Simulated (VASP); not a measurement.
# HfTe2 in VASP: a series of runs

The runs below take HfTe2 through band structure, with PBE+D3(BJ).

All numbers are computed with VASP 6.6.1; they aren't measurements. Logs are shortened: lines on timing, memory, paths and dates and some standing lists are left out, and cuts for length are marked.

### Step 1. The structure

The cell holds a slab with vacuum, 6 atoms: a = 3.899 Å, b = 3.899 Å, c = 28.511 Å, α = 90.00°, β = 90.00°, γ = 120.00°.

### Step 2. Band structure, PBE+D3(BJ)

INCAR reads:

```
SYSTEM = HfTe2
PREC = Accurate ; ENCUT = 520
EDIFF = 1E-6 ; ISMEAR = 0
SIGMA = 0.03 ; LREAL = .False.
LASPH = .True. ; NELM = 80
ALGO = Fast ; ISIF = 2
LWAVE = .False. ; LCHARG = .False.
LMAXMIX = 4 ; LDIPOL = .True.
IDIPOL = 3 ; DIPOL = 0.5 0.5 0.500
GGA = PE ; IVDW = 12
NBANDS = 31 ; LVHAR = .True.
LVACPOTAV = .True. ; KPAR = 2
```

KPOINTS reads:

```
Automatic mesh
0
Gamma
  9 9 1
  0 0 0
```

POSCAR reads:

```
HfTe2                                   
1.0
    3.8985315461      0.0000000001      0.0000000000
   -1.9492657779      3.3762273545      0.0000000000
    0.0000000000      0.0000000000     28.5105784500
  Te              Hf            
     4     2
Direct
     0.6666666699999979    0.3333333400000029    0.3213385774854323
     0.3333333300000021    0.6666666599999971    0.4468650069044824
     0.6666666699999979    0.3333333400000029    0.5531349930955175
     0.3333333300000021    0.6666666599999971    0.6786614225145675
     0.0000000000000000    0.0000000000000000    0.3843254094028929
     0.0000000000000000    0.0000000000000000    0.6156745905971144
```

KPOINTS_OPT reads:

```
explicit points
67
Reciprocal
 0.0000000000  0.0000000000  0.0000000000 1
 0.0357142900  0.0000000000  0.0000000000 1
 0.0714285700  0.0000000000  0.0000000000 1
 0.1071428600  0.0000000000  0.0000000000 1
 0.1428571400  0.0000000000  0.0000000000 1
 0.1785714300  0.0000000000  0.0000000000 1
 0.2142857100  0.0000000000  0.0000000000 1
 0.2500000000  0.0000000000  0.0000000000 1
 0.2857142900  0.0000000000  0.0000000000 1
 0.3214285700  0.0000000000  0.0000000000 1
 0.3571428600  0.0000000000  0.0000000000 1
 0.3928571400  0.0000000000  0.0000000000 1
 0.4285714300  0.0000000000  0.0000000000 1
 0.4642857100  0.0000000000  0.0000000000 1
 0.5000000000  0.0000000000  0.0000000000 1
 0.4791666700  0.0416666700  0.0000000000 1
 0.4583333300  0.0833333300  0.0000000000 1
 0.4375000000  0.1250000000  0.0000000000 1
 0.4166666700  0.1666666700  0.0000000000 1
 0.3958333300  0.2083333300  0.0000000000 1
 0.3750000000  0.2500000000  0.0000000000 1
 0.3541666700  0.2916666700  0.0000000000 1
 0.3333333300  0.3333333300  0.0000000000 1
 0.3137254900  0.3137254900  0.0000000000 1
 0.2941176500  0.2941176500  0.0000000000 1
 0.2745098000  0.2745098000  0.0000000000 1
 0.2549019600  0.2549019600  0.0000000000 1
 0.2352941200  0.2352941200  0.0000000000 1
 0.2156862700  0.2156862700  0.0000000000 1
 0.1960784300  0.1960784300  0.0000000000 1
 0.1764705900  0.1764705900  0.0000000000 1
 0.1568627500  0.1568627500  0.0000000000 1
 0.1372549000  0.1372549000  0.0000000000 1
 0.1176470600  0.1176470600  0.0000000000 1
 0.0980392200  0.0980392200  0.0000000000 1
 0.0784313700  0.0784313700  0.0000000000 1
 0.0588235300  0.0588235300  0.0000000000 1
 0.0392156900  0.0392156900  0.0000000000 1
 0.0196078400  0.0196078400  0.0000000000 1
 0.0000000000  0.0000000000  0.0000000000 1
 0.0000000000  0.0000000000  0.0000000000 1
 0.0076249200 -0.0038124600  0.0000000000 1
-0.0076249200  0.0038124600  0.0000000000 1
 0.0222393600 -0.0111196800  0.0000000000 1
-0.0222393600  0.0111196800  0.0000000000 1
-0.0000000000  0.0066033800  0.0000000000 1
 0.0000000000 -0.0066033800  0.0000000000 1
-0.0000000000  0.0192598500  0.0000000000 1
 0.0000000000 -0.0192598500  0.0000000000 1
 0.5000000000  0.0000000000  0.0000000000 1
 0.5076249200 -0.0038124600  0.0000000000 1
 0.4923750800  0.0038124600  0.0000000000 1
 0.5222393600 -0.0111196800  0.0000000000 1
 0.4777606400  0.0111196800  0.0000000000 1
 0.5000000000  0.0066033800  0.0000000000 1
 0.5000000000 -0.0066033800  0.0000000000 1
 0.5000000000  0.0192598500  0.0000000000 1
 0.5000000000 -0.0192598500  0.0000000000 1
 0.3333333300  0.3333333300  0.0000000000 1
 0.3409582500  0.3295208700  0.0000000000 1
 0.3257084100  0.3371457900  0.0000000000 1
 0.3555726900  0.3222136500  0.0000000000 1
 0.3110939700  0.3444530100  0.0000000000 1
 0.3333333300  0.3399367100  0.0000000000 1
 0.3333333300  0.3267299500  0.0000000000 1
 0.3333333300  0.3525931800  0.0000000000 1
 0.3333333300  0.3140734800  0.0000000000 1
```

Potentials or basis: VASP PAW PBE potentials, release 64 (Te, Hf_pv).

The run is started by

```console
cat potpaw_PBE.64/Te/POTCAR potpaw_PBE.64/Hf_pv/POTCAR > POTCAR
mpirun -np 2 vasp_std > vasp.out
```

OUTCAR:

```text
SYSTEM = HfTe2
   PREC = Accurate
   ENCUT = 520
   EDIFF = 1E-6
   ISMEAR = 0
   LREAL = .False.
   LASPH = .True.
   NELM = 80
   ISIF = 2
   GGA = PE
   IVDW = 12
 IVDW          = 12

 ion  position               nearest neighbor table
   1  0.667  0.333  0.321-   5 2.88   5 2.88   5 2.88
   2  0.333  0.667  0.447-   5 2.87   5 2.87   5 2.87
   3  0.667  0.333  0.553-   6 2.87   6 2.87   6 2.87
   4  0.333  0.667  0.679-   6 2.88   6 2.88   6 2.88
   5  0.000  0.000  0.384-   2 2.87   2 2.87   2 2.87   1 2.88   1 2.88   1 2.88
   6  0.000  0.000  0.616-   3 2.87   3 2.87   3 2.87   4 2.88   4 2.88   4 2.88

  LATTYP: Found a hexagonal cell.
 ALAT       =     3.8985315461
 C/A-ratio  =     7.3131583297

  Lattice vectors:

 A1 = (   3.8985315461,   0.0000000001,   0.0000000000)
 A2 = (  -1.9492657779,   3.3762273545,   0.0000000000)
 A3 = (   0.0000000000,   0.0000000000,  28.5105784500)

Analysis of symmetry for initial positions (statically):
=====================================================================
 Subroutine PRICEL returns:
 Original cell was already a primitive cell.

 Routine SETGRP: Setting up the symmetry group for a
 hexagonal supercell.

 Subroutine GETGRP returns: Found 12 space group operations
 (whereof 12 operations were pure point group operations)
 out of a pool of 24 trial point group operations.

The static configuration has the point symmetry D_3d.

Analysis of symmetry for dynamics (positions and initial velocities):
=====================================================================
 Subroutine PRICEL returns:
 Original cell was already a primitive cell.

 Routine SETGRP: Setting up the symmetry group for a
 hexagonal supercell.

 Subroutine GETGRP returns: Found 12 space group operations
 (whereof 12 operations were pure point group operations)
 out of a pool of 24 trial point group operations.

The dynamic configuration has the point symmetry D_3d.

 Subroutine INISYM returns: Found 12 space group operations
 (whereof 12 operations are pure point group operations),
 and found     1 'primitive' translations

----------------------------------------------------------------------------------------

                                     Primitive cell

  volume of cell :     375.2656

  direct lattice vectors                    reciprocal lattice vectors
     3.898531546  0.000000000  0.000000000     0.256506838  0.148094292  0.000000000
    -1.949265778  3.376227355  0.000000000    -0.000000000  0.296188584  0.000000000
     0.000000000  0.000000000 28.510578450     0.000000000  0.000000000  0.035074700

  length of vectors
     3.898531546  3.898531547 28.510578450     0.296188584  0.296188584  0.035074700

  position of ions in fractional coordinates (direct lattice)
     0.666666670  0.333333340  0.321338577
     0.333333330  0.666666660  0.446865007
     0.666666670  0.333333340  0.553134993
     0.333333330  0.666666660  0.678661423
     0.000000000  0.000000000  0.384325409
     0.000000000  0.000000000  0.615674591

  ion indices of the primitive-cell ions
   primitive index   ion index
                 1           1
                 2           2
                 3           3
                 4           4
                 5           5
                 6           6

----------------------------------------------------------------------------------------

 KPOINTS: Automatic mesh

Automatic generation of k-mesh.
 Grid dimensions read from file:
 generate k-points for:    9    9    1

 Generating k-lattice:

  Cartesian coordinates                     Fractional coordinates (reciprocal lattice)
     0.028500760  0.016454921  0.000000000     0.111111111 -0.000000000  0.000000000
    -0.000000000  0.032909843  0.000000000    -0.000000000  0.111111111  0.000000000
     0.000000000  0.000000000  0.035074700     0.000000000  0.000000000  1.000000000

  Length of vectors
     0.032909843  0.032909843  0.035074700

  Shift w.r.t. Gamma in fractional coordinates (k-lattice)
     0.000000000  0.000000000  0.000000000

 Subroutine IBZKPT returns following result:
 ===========================================

 Found     12 irreducible k-points:

 Following reciprocal coordinates:
            Coordinates               Weight
  0.000000  0.000000  0.000000      1.000000
  0.111111  0.000000  0.000000      6.000000
  0.222222  0.000000  0.000000      6.000000
  0.333333  0.000000  0.000000      6.000000
  0.444444  0.000000  0.000000      6.000000
  0.111111  0.111111  0.000000      6.000000
  0.222222  0.111111  0.000000     12.000000
  0.333333  0.111111  0.000000     12.000000
  0.444444  0.111111  0.000000      6.000000
  0.222222  0.222222  0.000000      6.000000
  0.333333  0.222222  0.000000     12.000000
  0.333333  0.333333  0.000000      2.000000
   k-points           NKPTS =     12   k-points in BZ     NKDIM =     12   number of bands    NBANDS=     31
   number of dos      NEDOS =    301   number of ions     NIONS =      6
   total plane-waves  NPLWV = 194400
   dimension x,y,z NGX =    30 NGY =   30 NGZ =  216
   dimension x,y,z NGXF=    60 NGYF=   60 NGZF=  432
   ions per type =               4   2
   NGX,Y,Z   is equivalent  to a cutoff of  12.79, 12.79, 12.60 a.u.
   NGXF,Y,Z  is equivalent  to a cutoff of  25.59, 25.59, 25.19 a.u.
 SYSTEM =  HfTe2
   PREC   = accura    normal or accurate (medium, high low for compatibility)
   ISTART =      0    job   : 0-new  1-cont  2-samecut
   ICHARG =      2    charge: 1-file 2-atom 10-const
   ISPIN  =      1    spin polarized calculation?
   LNONCOLLINEAR =      F non collinear calculations
   LSORBIT =      F    spin-orbit coupling
   LASPH  =      T    aspherical Exc in radial PAW
   ENCUT  =  520.0 eV  38.22 Ry    6.18 a.u.   7.25  7.25 53.01*2*pi/ulx,y,z
   NELM   =     80;   NELMIN=  2; NELMDL= -5     # of ELM steps
   EDIFF  = 0.1E-05   stopping-criterion for ELM
   LREAL  =      F    real-space projection
   EDIFFG = 0.1E-04   stopping-criterion for IOM
   NSW    =      0    number of steps for IOM
   IBRION =     -1    ionic relax: 0-MD 1-quasi-New 2-CG
   NFREE  =      0    steps in history (QN), initial steepest desc. (CG)
   ISIF   =      2    stress and relaxation
   ISYM   =      2    0-nonsym 1-usesym 2-fastsym
   POTIM  = 0.5000    time-step for ionic-motion
   TEBEG  =    0.0;   TEEND  =   0.0 temperature during run
   PSTRESS=    0.0 pullay stress
   NELECT =      44.0000    total number of electrons
   NUPDOWN=      -1.0000    fix difference up-down
   EMIN   =  10.00;   EMAX   =-10.00  energy-range for DOS
   EFERMI =   0.00;   METHOD = LEGACY
   ISMEAR =     0;   SIGMA  =   0.03  broadening in eV -4-tet -1-fermi 0-gaus
   EFERMI_NEDOS =   21; number of points for ismear=-14 and -15
   IALGO  =     68    algorithm
   IMIX   =      4    mixing-type and parameters
     AMIX     =   0.40;   BMIX     =  1.00
     AMIX_MAG =   1.60;   BMIX_MAG =  1.00
  volume/ion in A,a.u.               =      62.54       422.07
  Fermi-wavevector in a.u.,A,eV,Ry     =   0.801271  1.514183  8.735421  0.642035
  Thomas-Fermi vector in A             =   1.908726
   LORBIT       =      0    0 simple, 1 ext, 2 COOP (PROOUT), +10 PAW based schemes
   GGA     = PE    functional components
   LHFCALC =     F    Hartree Fock is set to
   AEXX    =    0.0000 exact exchange contribution
   IVDW    =    12    specifies the selected vdW correction
   LEPSILON=     F    determine dielectric tensor
   LRPA    =     F    only Hartree local field effects (RPA)
 non-spin polarized calculation
 RMM-DIIS sequential band-by-band and
 Gauss-broadening in eV      SIGMA  =   0.03
  energy-cutoff  :      520.00
  volume of cell :      375.27
 maximum number of plane-waves:     10193
 NGX is ok and might be reduce to    30
   NGX = 15   NGY = 15   NGZ =107

 dipolmoment           0.000000      0.000000      0.000000 electrons x Angstroem

 number of electron      43.9999995 magnetization

 dipolmoment           0.000000      0.000000     -0.000000 electrons x Angstroem

 Free energy of the ion-electron system (eV)
  ---------------------------------------------------
  ext. energy  EPLUGINS =         0.00000000
  ---------------------------------------------------
  free energy    TOTEN  =       -37.27605183 eV

  energy without entropy =      -37.27490290  energy(sigma->0) =      -37.27547736

 E-fermi :   0.1310     XC(G=0):  -4.9614

 val. band max:        0.1219060222   @ k =   0.1111   0.0000   0.0000
 cond. band min:       0.2024517445   @ k =   0.4444   0.0000   0.0000
 fundamental gap:      0.0805457223
 Fermi energy:         0.1310264865

 k-point     1 :       0.0000    0.0000    0.0000
  band No.  band energies     occupation
      1     -31.3007      2.00000
      2     -31.3007      2.00000
      3     -31.3007      2.00000
      4     -31.3007      2.00000
      5     -31.3005      2.00000
      6     -31.3005      2.00000
[... 23 lines left out ...]
     30       4.4758      0.00000
     31       4.7848      0.00000
[... 343 lines left out ...]
      1     -31.3572      2.00000
      2     -31.3572      2.00000
      3     -31.3568      2.00000
      4     -31.3568      2.00000
      5     -31.2802      2.00000
      6     -31.2802      2.00000
[... 23 lines left out ...]
     30       3.9175      0.00000
     31       4.3031      0.00000

------------------------ aborting loop because EDIFF is reached ----------------------------------------

 Edisp (eV)   -2.25750

 E8    (eV) :    -1.1195

  FORCE on cell =-STRESS in cart. coord.  units (eV):
  Direction    XX          YY          ZZ          XY          YZ          ZX
  --------------------------------------------------------------------------------------
  -------------------------------------------------------------------------------------
  Total       0.00032     0.00032    -0.01477    -0.00000     0.00000     0.00000
  in kB       0.00137     0.00137    -0.06304    -0.00000     0.00000     0.00000
  external pressure =       -0.02 kB  Pullay stress =        0.00 kB

 VOLUME and BASIS-vectors are now :
 -----------------------------------------------------------------------------
  energy-cutoff  :      520.00
  volume of cell :      375.27
      direct lattice vectors                 reciprocal lattice vectors
     3.898531546  0.000000000  0.000000000     0.256506838  0.148094292  0.000000000
    -1.949265778  3.376227355  0.000000000    -0.000000000  0.296188584  0.000000000
     0.000000000  0.000000000 28.510578450     0.000000000  0.000000000  0.035074700

 POSITION                                       TOTAL-FORCE (eV/Angst)
 -----------------------------------------------------------------------------------
      1.94927      1.12541      9.16155        -0.000000     -0.000000     -0.000102
     -0.00000      2.25082     12.74038        -0.000000      0.000000      0.003128
      1.94927      1.12541     15.77020         0.000000      0.000000     -0.003128
     -0.00000      2.25082     19.34903        -0.000000      0.000000      0.000102
      0.00000      0.00000     10.95734         0.000000     -0.000000     -0.002817
      0.00000      0.00000     17.55324         0.000000      0.000000      0.002817
 -----------------------------------------------------------------------------------
    total drift:                                0.000000     -0.000000     -0.000000

  FREE ENERGIE OF THE ION-ELECTRON SYSTEM (eV)
  ---------------------------------------------------
  free  energy   TOTEN  =       -39.5335539511 eV

  energy  without entropy=      -39.5324050221  energy(sigma->0) =      -39.53297949

 vacuum level on the upper side and lower side of the slab         4.916         4.916
```

It took 4.7 min on 2 MPI ranks of Intel Xeon Platinum 8559C (Emerald Rapids), shared host; peak memory 0.48 GiB.

What came out:

* Free energy: -39.5336 eV
* Largest force: 0.003 eV/Å
* Band gap along the path: none (metal or under the smearing width)
* Dispersion energy per atom: -0.376 eV
* Work function of the upper face: 4.79 eV
* Work function of the lower face: 4.79 eV

Forces on the atoms (eV/Å):
```
Te   0.000  0.000  0.000
Te   0.000  0.000  0.003
Te   0.000  0.000 -0.003
Te   0.000  0.000  0.000
Hf   0.000  0.000 -0.003
Hf   0.000  0.000  0.003
```

Levels at points of the mesh, in eV from the Fermi level:
```
           k point  band 18  band 19  band 20  band 21  band 22  band 23  band 24  band 25  band 26  band 27
(0.00, 0.00, 0.00)    -0.69     0.40     0.40     0.57     0.57     0.88     1.02     1.02     1.04     1.04
```

Caveat: spin-orbit coupling is left out, which moves the levels of the heavy elements.

### Step 3. Band structure, PBE+D3(BJ), spin-orbit coupling, no magnetisation

INCAR: that of step 2 with these lines changed.

```diff
@@ -7,2 +7,4 @@
 LWAVE = .False. ; LCHARG = .False.
+MAGMOM = 0 0 0 0 0 0 0 0 0 0 0 0 0 0 0 0 0 0 ; LORBIT = 11
+LSORBIT = .True. ; GGA_COMPAT = .False.
 LMAXMIX = 4 ; LDIPOL = .True.
@@ -10,3 +12,3 @@
 GGA = PE ; IVDW = 12
-NBANDS = 31 ; LVHAR = .True.
+NBANDS = 62 ; LVHAR = .True.
 LVACPOTAV = .True. ; KPAR = 2
```

KPOINTS is that of step 2.

POSCAR is that of step 2.

KPOINTS_OPT is that of step 2.

Potentials or basis: VASP PAW PBE potentials, release 64 (Te, Hf_pv).

The run is started by

```console
cat potpaw_PBE.64/Te/POTCAR potpaw_PBE.64/Hf_pv/POTCAR > POTCAR
mpirun -np 2 vasp_ncl > vasp.out
```

Wall time 24 min (2 MPI ranks of Intel Xeon Platinum 8559C (Emerald Rapids), shared host); peak memory 1.4 GiB.

Results (log left out):

```yaml
Free_energy: -41.3140 eV
Largest_force: 0.064 eV/Å
Valence_electrons_inside_the_program's_atomic_spheres: Te 3.45, 3.46; Hf 8.25
Dispersion_energy_per_atom: -0.376 eV
Work_function_of_the_upper_face: 4.68 eV
Work_function_of_the_lower_face: 4.68 eV
```

Forces in eV/Å, atoms in the order of the input:
```
Te   0.000  0.000 -0.031
Te   0.000  0.000  0.064
Te   0.000  0.000 -0.064
Te   0.000  0.000  0.031
Hf   0.000  0.000 -0.017
Hf   0.000  0.000  0.017
```
